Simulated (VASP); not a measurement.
**Ba7MgTi8O24 (a cell with a defect): single point with PBE**

The system is Ba7MgTi8O24 (a cell with a defect).

```
CELL_PARAMETERS angstrom
8.01200 0.00000 0.00000
0.00000 8.01200 0.00000
0.00000 0.00000 8.01200
ATOMIC_POSITIONS crystal
Mg 0.25000 0.25000 0.25000
Ba 0.25000 0.25000 0.75000
Ba 0.25000 0.75000 0.25000
Ba 0.25000 0.75000 0.75000
Ba 0.75000 0.25000 0.25000
Ba 0.75000 0.25000 0.75000
Ba 0.75000 0.75000 0.25000
Ba 0.75000 0.75000 0.75000
Ti 0.00264 0.00264 0.00264
Ti 0.00264 0.00264 0.49736
Ti 0.00264 0.49736 0.00264
Ti 0.00264 0.49736 0.49736
Ti 0.49736 0.00264 0.00264
Ti 0.49736 0.00264 0.49736
Ti 0.49736 0.49736 0.00264
Ti 0.49736 0.49736 0.49736
O 0.25000 0.00537 0.00537
O 0.25000 0.00537 0.49463
O 0.25000 0.49463 0.00537
O 0.25000 0.49463 0.49463
O 0.75000 0.00200 0.00200
O 0.75000 0.00200 0.49800
O 0.75000 0.49800 0.00200
O 0.75000 0.49800 0.49800
O 0.00537 0.25000 0.00537
O 0.00537 0.25000 0.49463
O 0.00200 0.75000 0.00200
O 0.00200 0.75000 0.49800
O 0.49463 0.25000 0.00537
O 0.49463 0.25000 0.49463
O 0.49800 0.75000 0.00200
O 0.49800 0.75000 0.49800
O 0.00537 0.00537 0.25000
O 0.00200 0.00200 0.75000
O 0.00537 0.49463 0.25000
O 0.00200 0.49800 0.75000
O 0.49463 0.00537 0.25000
O 0.49800 0.00200 0.75000
O 0.49463 0.49463 0.25000
O 0.49800 0.49800 0.75000
```

- Program: VASP 6.6.1
- Task: single point
- Functional: PBE
- Potentials or basis: VASP PAW PBE potentials, release 64 (Mg, Ba_sv, Ti_sv, O)
- Cutoff: 520 eV
- k mesh: 3 × 3 × 3
- Occupations: fermi-dirac, width 0.01 eV
- Spin: no spin polarisation

- Pressure: 0.4 GPa
- Largest force: 0.042 eV/Å
- Band gap on the k mesh: 1.74 eV, direct

Forces in eV/Å, atoms in the order of the input:
```
Mg   0.000  0.000  0.000
Ba   0.000  0.000  0.000
Ba   0.000  0.000  0.000
Ba   0.000  0.000  0.000
Ba   0.000  0.000  0.000
Ba   0.000  0.000  0.000
Ba   0.000  0.000  0.000
Ba   0.000  0.000  0.000
Ti  -0.006 -0.006 -0.006
Ti  -0.006 -0.006  0.006
Ti  -0.006  0.006 -0.006
Ti  -0.006  0.006  0.006
Ti   0.006 -0.006 -0.006
Ti   0.006 -0.006  0.006
Ti   0.006  0.006 -0.006
Ti   0.006  0.006  0.006
O    0.000  0.030  0.030
O    0.000  0.030 -0.030
O    0.000 -0.030  0.030
O    0.000 -0.030 -0.030
O    0.000 -0.004 -0.004
O    0.000 -0.004  0.004
O    0.000  0.004 -0.004
O    0.000  0.004  0.004
O    0.030  0.000  0.030
O    0.030  0.000 -0.030
O   -0.004  0.000 -0.004
O   -0.004  0.000  0.004
O   -0.030  0.000  0.030
O   -0.030  0.000 -0.030
O    0.004  0.000 -0.004
O    0.004  0.000  0.004
O    0.030  0.030  0.000
O   -0.004 -0.004  0.000
O    0.030 -0.030  0.000
O   -0.004  0.004  0.000
O   -0.030  0.030  0.000
O    0.004 -0.004  0.000
O   -0.030 -0.030  0.000
O    0.004  0.004  0.000
```

Levels at points of the mesh, in eV from the valence-band top:
```tsv
k point	band 154	band 155	band 156	band 157	band 158	band 159
(0.00, 0.00, 0.00)	0.00	0.00	0.00	1.74	1.74	1.74
```

It took 32 min on 1 thread of AMD EPYC 9R45 (Zen 5), on a shared host, peak memory 0.64 GiB.

Caveat: spin-orbit coupling is left out, which moves the levels of the heavy elements. A hybrid or GW would open this gap; PBE tends to underestimate it.
